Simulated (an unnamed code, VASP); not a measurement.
# HCl: VASP beside the unnamed code

One calculation is typed for both programs; each brings its own data sets and cutoff. How far apart do they land? The cell is taken from a series of VASP runs on this material, whose earlier steps may have relaxed, scaled or displaced it; both programs get it as it stands.

Method: plane waves, with VASP 6.6.1 beside it; band structure at HSE06, in the unnamed code.

### 1. Starting point

The structure is orthorhombic, space group Imm2 (No. 44). The conventional cell has a = 4.251 Å, b = 5.748 Å, c = 4.344 Å, α = 90.00°, β = 90.00°, γ = 90.00°. H has 1 Cl at 1.29 Å nearest. Nearest to Cl lie 1 H at 1.29 Å. Farther neighbours and most contacts between anions are not listed.

### 2. The unnamed code: band structure, HSE06

The unnamed code runs on its default PAW (the set named soft_2) files.

The same path points are solved in both programs, so levels can be compared one by one.

input.yaml reads:

```yaml
crystal:
  lattice:
    - [-2.125369, 2.874181, 2.171904]
    - [2.125369, -2.874181, 2.171904]
    - [2.125369, 2.874181, -2.171904]
  atoms:
    - { symbol: H, position: [0.685437448, 0.685437448, 0.0] }
    - { symbol: Cl, position: [0.982562552, 0.982562552, 0.0] }
hamiltonian:
  xc: { exchange: pbe, correlation: pbe, exx: { coeff: 0.25, omega: 0.2 } }
  pseudopotentials: { kind: paw }
kpoints:
  mp_grid: { grid: [6, 6, 6] }
  band_path:
    path:
      - [0.0, 0.0, 0.0]
      - [0.37138, -0.40202, -0.37138]
      - [0.19961, -0.49568, -0.19961]
      - [-0.14286, -0.35714, -0.14286]
      - [-0.07143, -0.07143, -0.42857]
      - [-0.33146, 0.33146, -0.59711]
      - [-0.5, 0.5, -0.5]
      - [-0.05611, -0.05611, 0.05611]
      - [-0.4234, -0.28054, 0.28054]
      - [-0.35714, -0.14286, -0.14286]
      - [-0.36039, -0.42513, 0.36039]
      - [-0.5, 0.5, -0.5]
    npoints: 1
scf:
  occupations: { method: gaussian, width: 0.02 }
  n_extra_bands: 7
output:
  forces: true
  stress: true
  eigenvalues: true
```

Launch:

```
dft run input.yaml --threads 4 --pin off --max-ram 9216MiB --backend cpu --events-out ev --progress --plain --runs-dir out
```

Numbers of over 12 decimals in the logs are rounded to 6 here.

Log:

```text
Warning: output.stress: scf.convergence.dr2_threshold = 1e-7 eV (the SCF's general default) is looser than the 2e-10 eV advised for a printed stress (1e-10 eV for each atom of the cell: 2). What an SCF threshold leaves in a stress goes as its square root, and in the free energy as the threshold itself, and one threshold admits the most on a small cell: [figures from the program's tests cut] Set scf.convergence.dr2_threshold to 2e-10 eV or tighter. The threshold is an SCF's pass mark: one that does not reach it within its budget of iterations ends unconverged, or closes short of it on a stop that the run arms, and scf.convergence.dr2_threshold's page says what that costs each kind of run
Warning: output.stress: scf.exx.energy_threshold = 1e-6 eV is looser than the 2e-8 eV advised for a stress under a hybrid functional (1e-8 eV for each atom of the cell: 2). Every SCF of the exchange loop can meet its threshold on dr2 while the loop round them stops early: no threshold on dr2 bounds what that leaves in the stress. Set scf.exx.energy_threshold to 2e-8 eV or tighter. The threshold is the loop's pass mark: a loop that does not reach it within its budget of cycles ends unconverged, and scf.exx.energy_threshold's page has the law
scf.n_extra_bands = 7 over 4 filled bands (N_el = 8.0): the run solves 11 bands
Engine: dft, x86_64-unknown-linux-gnu
Pseudopotentials: kind: paw
Pseudopotential: H, paw, valence charge 1, recommended cutoff 420 eV (normal), H.paw
Pseudopotential: Cl, paw, valence charge 7, recommended cutoff 420 eV (normal), Cl.paw
Functional definition: unnamed
  parameter a_1 = 0.25
  parameter omega_1 = 0.2/angstrom
  exchange = pbe_x + (-a_1)*pbe_x_sr(omega_1) + a_1*exact_x_sr(omega_1)
  correlation = pbe_c
Crystal: 2 atoms, lattice volume = 53.070 Å³
Basis set: ecut = 420 eV, 1013 PW (Γ), exchange–correlation on 60×60×60 points (8 copies of the dense FFT grid, shifted against one another)
Bands: 11, of which v1, the nominal top of the filled ones, is band 4 counted from 1 (3 counted from 0)
Symmetry: 4 space group operations
Space group: Imm2 (ITA 44), of the structure as read, at distance tolerance 3.8e-5 Å
k-points: 46 of 216 (time reversal used)
Non-local potential: H, projectors of the file, l = 0: 2, l = 1: 1
Non-local potential: Cl, projectors of the file, l = 0: 2, l = 1: 2, l = 2: 2
PAW form: soft (Blöchl's): semilocal exchange-correlation on the pseudo side does not see the compensation charge
PAW frozen core: Cl, regenerated for the run's functional, and the local potential with it (the file was generated under x = pbe(κ = 0.804, μ = 0.219515), c = pbe(β = 0.066725))
PAW one-centre angular grid: H, 110 points (default); XC on 64 Gauss nodes
PAW one-centre angular grid: Cl, 110 points (default); XC on 64 Gauss nodes
Initial density: superposition of atomic densities (neutral atoms: chi_scale 0, normalization atom), corrected by the library's trained network
Initial wavefunctions: pseudopotential atomic-orbital guess
Functional: x = pbe(κ = 0.804, μ = 0.219515), c = pbe(β = 0.066725), warm-up for x = pbe(κ = 0.804, μ = 0.219515) + 0.25 (exact − pbe) at short range (hse, ω = 0.2 Å⁻¹), c = pbe(β = 0.066725)
SCF iter   1: F=—  HF=-1096.275234 eV  |F-HF|=—  |Δ(HF+E_count)|=         —  Δρ=1.19e-3  dr2=3.90e-4  ethr=1.77e-3  ⟨swp⟩=2.0  Hψ=3911  notcnv=0
preconditioner: auto → none  [insulator: Δε(μ)=5.081 eV  Ē_g=16.569 eV  σ=0.020 eV  W_gap=1.00  n_scr=8 (ndim 8)  ℏωp=14.4 eV  f_vac=0.154  D(μ)=0.00/eV (n_scr^D=0)]
SCF iter   2: F=-1096.275461 eV  HF=-1096.275288 eV  |F-HF|=1.73e-4  |Δ(HF+E_count)|=   5.38e-5  Δρ=5.89e-4  dr2=8.33e-5  ethr=4.88e-6  ⟨swp⟩=3.0  Hψ=1085  notcnv=0  defer=23
SCF 1 stopped early in 2 iterations: F = -1096.275461 eV  dr2 = 8.33e-5
  greatest PAW one-centre occupation: 0.908 electrons in one spin orbital (limit 2), on the Cl atom at site 1 (counted from 0), in its partial waves of l = 0
Initial density: handed on by an earlier stage of this run
Initial wavefunctions: those handed on with the density
Functional: x = pbe(κ = 0.804, μ = 0.219515) + 0.25 (exact − pbe) at short range (hse, ω = 0.2 Å⁻¹), c = pbe(β = 0.066725)
Exchange kernel: α = 0.2500, screened, ω = 0.2000 Å⁻¹, Wigner–Seitz truncation, v(0) = 1130.6824 eV·Å³, q-mesh 6×6×6, nearest image of the exchange supercell L = 25.10 Å, pair-density grid 15×15×15, without the augmentation charges, whose exchange is taken in its separable form by FFT convolution over the k-point mesh (sized by the pseudopotential files, 24×24×24 at the most), smooth part of the exact exchange by density-matrix convolution
Frozen-core exchange: fock
SCF iter   1: F=—  HF=-1096.980735 eV  |F-HF|=—  |Δ(HF+E_count)|=         —  Δρ=2.80e-3  dr2=2.46e-3  ethr=1.04e-5  ⟨swp⟩=7.2  Hψ=2352  notcnv=0
preconditioner: auto → none  [insulator: Δε(μ)=6.615 eV  Ē_g=18.565 eV  σ=0.020 eV  W_gap=1.00  n_scr=8 (ndim 8)  ℏωp=14.4 eV  f_vac=0.153  D(μ)=0.00/eV (n_scr^D=0)]
SCF iter   2: F=—  HF=-1096.980216 eV  |F-HF|=—  |Δ(HF+E_count)|=   5.20e-4  Δρ=1.26e-3  dr2=4.90e-4  ethr=1.04e-5  ⟨swp⟩=2.0  Hψ=920  notcnv=0
iter 3 solved again at ethr=4.59e-7 eV; its pass at ethr=5.21e-6 eV (dr2=3.67e-5 eV) is discarded
SCF iter   3: F=—  HF=-1096.981010 eV  |F-HF|=—  |Δ(HF+E_count)|=   7.94e-4  Δρ=2.75e-4  dr2=4.07e-5  ethr=4.59e-7  ⟨swp⟩=2.1  Hψ=1814  notcnv=0  defer=2
SCF iter   4: F=—  HF=-1096.980998 eV  |F-HF|=—  |Δ(HF+E_count)|=   1.16e-5  Δρ=4.80e-5  dr2=1.60e-6  ethr=4.59e-7  ⟨swp⟩=2.2  Hψ=707  notcnv=0
SCF iter   5: F=-1096.981002 eV  HF=-1096.981002 eV  |F-HF|=1.08e-7  |Δ(HF+E_count)|=   3.59e-6  Δρ=2.27e-5  dr2=1.72e-7  ethr=1.51e-8  ⟨swp⟩=3.4  Hψ=991  notcnv=0  defer=5
SCF 2 stopped early in 5 iterations: F = -1096.981002 eV  dr2 = 1.72e-7
  Residual-converged pass: ⟨swp⟩=3.1  Hψ=813  notcnv=0  max |occ|·‖R‖ = 6.6e-6 eV (tolerance 6.7e-6 eV)  dr2=1.72e-7  dr2_onsite=4.54e-9  max |Δocc| = 0.0e0
  greatest PAW one-centre occupation: 0.917 electrons in one spin orbital (limit 2), on the Cl atom at site 1 (counted from 0), in its partial waves of l = 0
hybrid outer 1: dexx = +9.611e-4 eV, tail = 2.62e-6 eV
Exchange kernel: α = 0.2500, screened, ω = 0.2000 Å⁻¹, Wigner–Seitz truncation, v(0) = 1130.6824 eV·Å³, q-mesh 6×6×6, nearest image of the exchange supercell L = 25.10 Å, pair-density grid 15×15×15, without the augmentation charges, whose exchange is taken in its separable form by FFT convolution over the k-point mesh (sized by the pseudopotential files, 24×24×24 at the most), smooth part of the exact exchange by density-matrix convolution
Frozen-core exchange: fock
SCF iter   1: F=—  HF=-1096.981004 eV  |F-HF|=—  |Δ(HF+E_count)|=         —  Δρ=1.88e-5  dr2=1.05e-7  ethr=1.64e-7  ⟨swp⟩=5.5  Hψ=1682  notcnv=0
preconditioner: auto → none  [insulator: Δε(μ)=6.610 eV  Ē_g=18.562 eV  σ=0.020 eV  W_gap=1.00  n_scr=8 (ndim 8)  ℏωp=14.4 eV  f_vac=0.170  D(μ)=0.00/eV (n_scr^D=0)]
SCF iter   2: F=—  HF=-1096.981004 eV  |F-HF|=—  |Δ(HF+E_count)|=   2.66e-8  Δρ=7.25e-6  dr2=1.11e-8  ethr=1.25e-9  ⟨swp⟩=2.1  Hψ=694  notcnv=0
SCF iter   3: F=-1096.981004 eV  HF=-1096.981004 eV  |F-HF|=1.47e-10  |Δ(HF+E_count)|=   2.29e-8  Δρ=1.14e-6  dr2=3.04e-10  ethr=8.83e-11  ⟨swp⟩=3.6  Hψ=1000  notcnv=0  defer=9
SCF 3 converged in 3 iterations: F = -1096.981004 eV  dr2 = 3.04e-10
  Residual-converged pass: ⟨swp⟩=3.0  Hψ=866  notcnv=0  max |occ|·‖R‖ = 4.4e-7 eV (tolerance 4.4e-7 eV)  dr2=3.02e-10  dr2_onsite=1.33e-11  max |Δocc| = 0.0e0
hybrid outer 2: dexx = +3.231e-8 eV, tail = 1.37e-9 eV, Δε = 1.07e-3 eV (about 2.55e-5 eV left of the loop's levels), ΔF = 4.73e-3 eV/Å (tail 4.24e-4)
NSCF: frozen V_eff on 12 k-points
hybrid SCF converged: 2 outer / 8 inner (+2 warm-up), last move |dexx| = 3.23e-8 eV, tail = 1.37e-9 eV
Stability not checked: this state was not tested for a lower state beside it, because the functional holds exact exchange (a hybrid, or Hartree-Fock), whose exchange loop this test does not read (fock_operator; see scf.lower_state_search)
Free energy (F): -1096.981004 eV
Frozen-core exchange: fock
Harris-Foulkes:  -1096.981004 eV  (|F-HF|=1.47e-10)
Internal energy: -1096.981004 eV  (E = F + TS)
E sigma→0 (E₀):  -1096.981004 eV
Fermi energy:    -1.032526 eV
--- Per-component energies (eV) ---
  E_band       = -74.405496
  E_kinetic    = 172.729734
  E_local      = -373.065719  (includes V_loc(G=0)·N_el)
  E_nonlocal   = 30.036523
  E_hartree    = 118.374008
  E_xc         = -92.219824
  E_vxc        = -105.191928  (∫ρ·V_xc dr)
  E_exx        = -17.033704  (= α·E_x^exact, valence–valence)
  E_paw        = -666.177936  (= ΣΔE_a)
  E_vpaw       = -1.593587  (= ΣTr[D̂ρ^β])
  E_aug_tail   = -0.001042  (compensation charges beyond the density's cutoff)
  E_ewald      = -269.511839
  E_core_change = -0.111204  (= ΣΔE_core)
  E_smearing   = -0.000000  (= −TS)
  E_closure    = -0.000000  (closes the sum)
  Σ components = -1096.981004   (vs F -1096.981004, Δ=0.00e0)
--- Forces (eV/Å), atoms counted from 1 ---
  atom   1  H     -0.00000000     0.00000000     0.34266679
  atom   2  Cl    -0.00000000     0.00000000    -0.34266054
  max |Σ_I F_I| component: 6.25e-6 eV/Å
--- Stress (GPa, compression-positive) ---
        0.113126       0.000000       0.000000
        0.000000      -0.160512       0.000000
        0.000000       0.000000      -0.896194
  P = ⅓ Tr σ = -0.3145 GPa (-3.145 kbar)
--- Band table (eV; the first three rows and the last of 46) ---
  k-point 0: bands = [-19.1848, -8.1550, -4.3442, -4.3374, 2.2723, 6.0526, 9.0959, 9.9543, ... 3 higher]
  k-point 1: bands = [-19.1526, -8.1812, -4.6543, -4.3657, 2.6262, 6.1230, 9.1805, 9.4236, ... 3 higher]
  k-point 2: bands = [-19.0871, -8.2325, -5.2016, -4.4127, 3.0325, 6.7125, 8.5829, 8.9179, ... 3 higher]
  k-point 45: bands = [-18.9920, -8.4288, -5.3425, -4.7534, 2.7916, 6.4210, 9.1140, 11.8629, ... 3 higher]
```

Elapsed: 24 s, on 4 threads of Intel Xeon 6975P-C (Granite Rapids), shared host; peak memory 1.2 GiB.

In the SCF lines HF is the Harris–Foulkes energy and dr2 the Hartree energy of the density residual, in eV; the loop may stop once dr2 is under the threshold and the program's other checks hold. Hψ counts applications of the Hamiltonian.

### 3. VASP: band structure, HSE06

The same cell, functional, mesh and smearing now go to VASP, with its own data sets and cutoff.

Lines of VASP's logs that name or quote its potential files are left out.

The run reads the wave functions of an earlier VASP run, which isn't shown here.

INCAR reads:

```
SYSTEM = HCl
PREC = Accurate
ENCUT = 400
EDIFF = 1E-06
NELM = 100
ISMEAR = 0
SIGMA = 0.02
LREAL = .FALSE.
ALGO = Normal
LHFCALC = .TRUE.
AEXX = 0.25
GGA = PE
HFSCREEN = 0.2
LASPH = .TRUE.
NBANDS = 10
PRECFOCK = Fast
LORBIT = 11
LWAVE = .FALSE.
LCHARG = .FALSE.
KPAR = 4
ISIF = 2
```

POSCAR reads:

```
HCl
1.0
   -2.1253690000      2.8741810000      2.1719040000
    2.1253690000     -2.8741810000      2.1719040000
    2.1253690000      2.8741810000     -2.1719040000
H Cl
1 1
Direct
    0.6854374480      0.6854374480      0.0000000000
    0.9825625520      0.9825625520      0.0000000000
```

KPOINTS reads:

```
Automatic mesh
0
Gamma
6 6 6
0 0 0
```

KPOINTS_OPT reads:

```
Line mode
8
Line-mode
Reciprocal
  0.00000000   0.00000000   0.00000000 GAMMA
  0.38670376  -0.38670376  -0.38670376 X

  0.38670376  -0.38670376  -0.38670376 X
  0.27945932  -0.49394820  -0.27945932 L

  0.27945932  -0.49394820  -0.27945932 L
  0.00000000  -0.50000000   0.00000000 T

  0.00000000  -0.50000000   0.00000000 T
 -0.25000000  -0.25000000  -0.25000000 W

 -0.25000000  -0.25000000  -0.25000000 W
  0.00000000   0.00000000  -0.50000000 R

  0.00000000   0.00000000  -0.50000000 R
 -0.38670376   0.38670376  -0.61329624 X1

 -0.38670376   0.38670376  -0.61329624 X1
 -0.50000000   0.50000000  -0.50000000 Z

 -0.50000000   0.50000000  -0.50000000 Z
  0.00000000   0.00000000   0.00000000 GAMMA

  0.00000000   0.00000000   0.00000000 GAMMA
 -0.39275556  -0.39275556   0.39275556 Y

 -0.39275556  -0.39275556   0.39275556 Y
 -0.50000000   0.00000000   0.00000000 S

 -0.50000000   0.00000000   0.00000000 S
 -0.25000000  -0.25000000  -0.25000000 W

 -0.27945932  -0.50605180   0.27945932 L1
 -0.39275556  -0.39275556   0.39275556 Y

 -0.60724444   0.39275556  -0.39275556 Y1
 -0.50000000   0.50000000  -0.50000000 Z
```

PAW data sets: H and Cl (PBE family, release 64).

Launch:

```
mpirun -np 4 vasp_std
```

Log:

```text
[banner, memory and clock lines left out]
running    4 mpi-ranks, on    1 nodes
 distrk:  each k-point on    1 cores,    4 groups
 distr:  one band on    1 cores,    1 groups

 POSCAR found type information on POSCAR H Cl
 POSCAR found :  2 types and       2 ions
 LDA part: xc-table for (Slater+PW92), standard interpolation
 found WAVECAR, reading the header
 POSCAR, INCAR and KPOINTS ok, starting setup
 FFT: planning ... GRIDC
 FFT: planning ... GRID_SOFT
 FFT: planning ... GRID
 reading WAVECAR
 the WAVECAR file was read successfully
 initial charge from wavefunction
 entering main loop
       N       E                     dE             d eps       ncg     rms          rms(c)
DAV:   1    -0.757064303421E+01   -0.75706E+01   -0.98786E-02   972   0.214E+00    0.618E-01
DAV:   2    -0.757139852467E+01   -0.75549E-03   -0.24253E-03  1076   0.350E-01    0.558E-01
DAV:   3    -0.757127664415E+01    0.12188E-03   -0.92222E-05  1208   0.678E-02    0.345E-01
DAV:   4    -0.757123194172E+01    0.44702E-04   -0.33783E-05  1158   0.384E-02    0.206E-01
DAV:   5    -0.757121803725E+01    0.13904E-04   -0.95908E-06  1080   0.217E-02    0.123E-01
DAV:   6    -0.757121366857E+01    0.43687E-05   -0.27993E-06  1042   0.125E-02    0.725E-02
DAV:   7    -0.757121235078E+01    0.13178E-05   -0.97017E-07   980   0.764E-03    0.422E-02
DAV:   8    -0.757121198362E+01    0.36716E-06   -0.36027E-07   872   0.478E-03
   1 F= -.75712120E+01 E0= -.75712120E+01  d E =-.124671E-23
 Start KPOINTS_OPT (optional k-point list driver)
k-point batch [1-46\104]
       N       E                     dE             ncg
DAV:   1    -0.229306070576E+04   -0.12300E+05      920
DAV:   2    -0.357526826574E+04   -0.12822E+04     1252
DAV:   3    -0.366280569523E+04   -0.87537E+02     1064
DAV:   4    -0.366399669107E+04   -0.11910E+01     1218
DAV:   5    -0.366400476919E+04   -0.80781E-02     1326
DAV:   6    -0.366400482066E+04   -0.51470E-04     1372
DAV:   7    -0.366400482097E+04   -0.30333E-06     1250
[...]
k-point batch [93-104\104]
       N       E                     dE             ncg
DAV:   1     0.545016191746E+04   -0.34785E+04      240
DAV:   2     0.512472210564E+04   -0.32544E+03      302
DAV:   3     0.510095633894E+04   -0.23766E+02      268
DAV:   4     0.510064499650E+04   -0.31134E+00      380
DAV:   5     0.510064306704E+04   -0.19295E-02      384
DAV:   6     0.510064306168E+04   -0.53560E-05      372
DAV:   7     0.510064306167E+04   -0.10954E-07      370
```

(Part 1 of 2 ends here.)

[Lines on the potential files, build, host, timing and source positions are cut from VASP's logs without a mark.]

[Logs are printed without paths, hosts, clocks, repeated set-up lines and the standing remarks that a program may print on its own settings, such as how far it seeks lower states.]

[Hosts, paths, dates, database ids (printed as entryN), source tags and the programs' standing remarks are cut or masked in the printed files.]
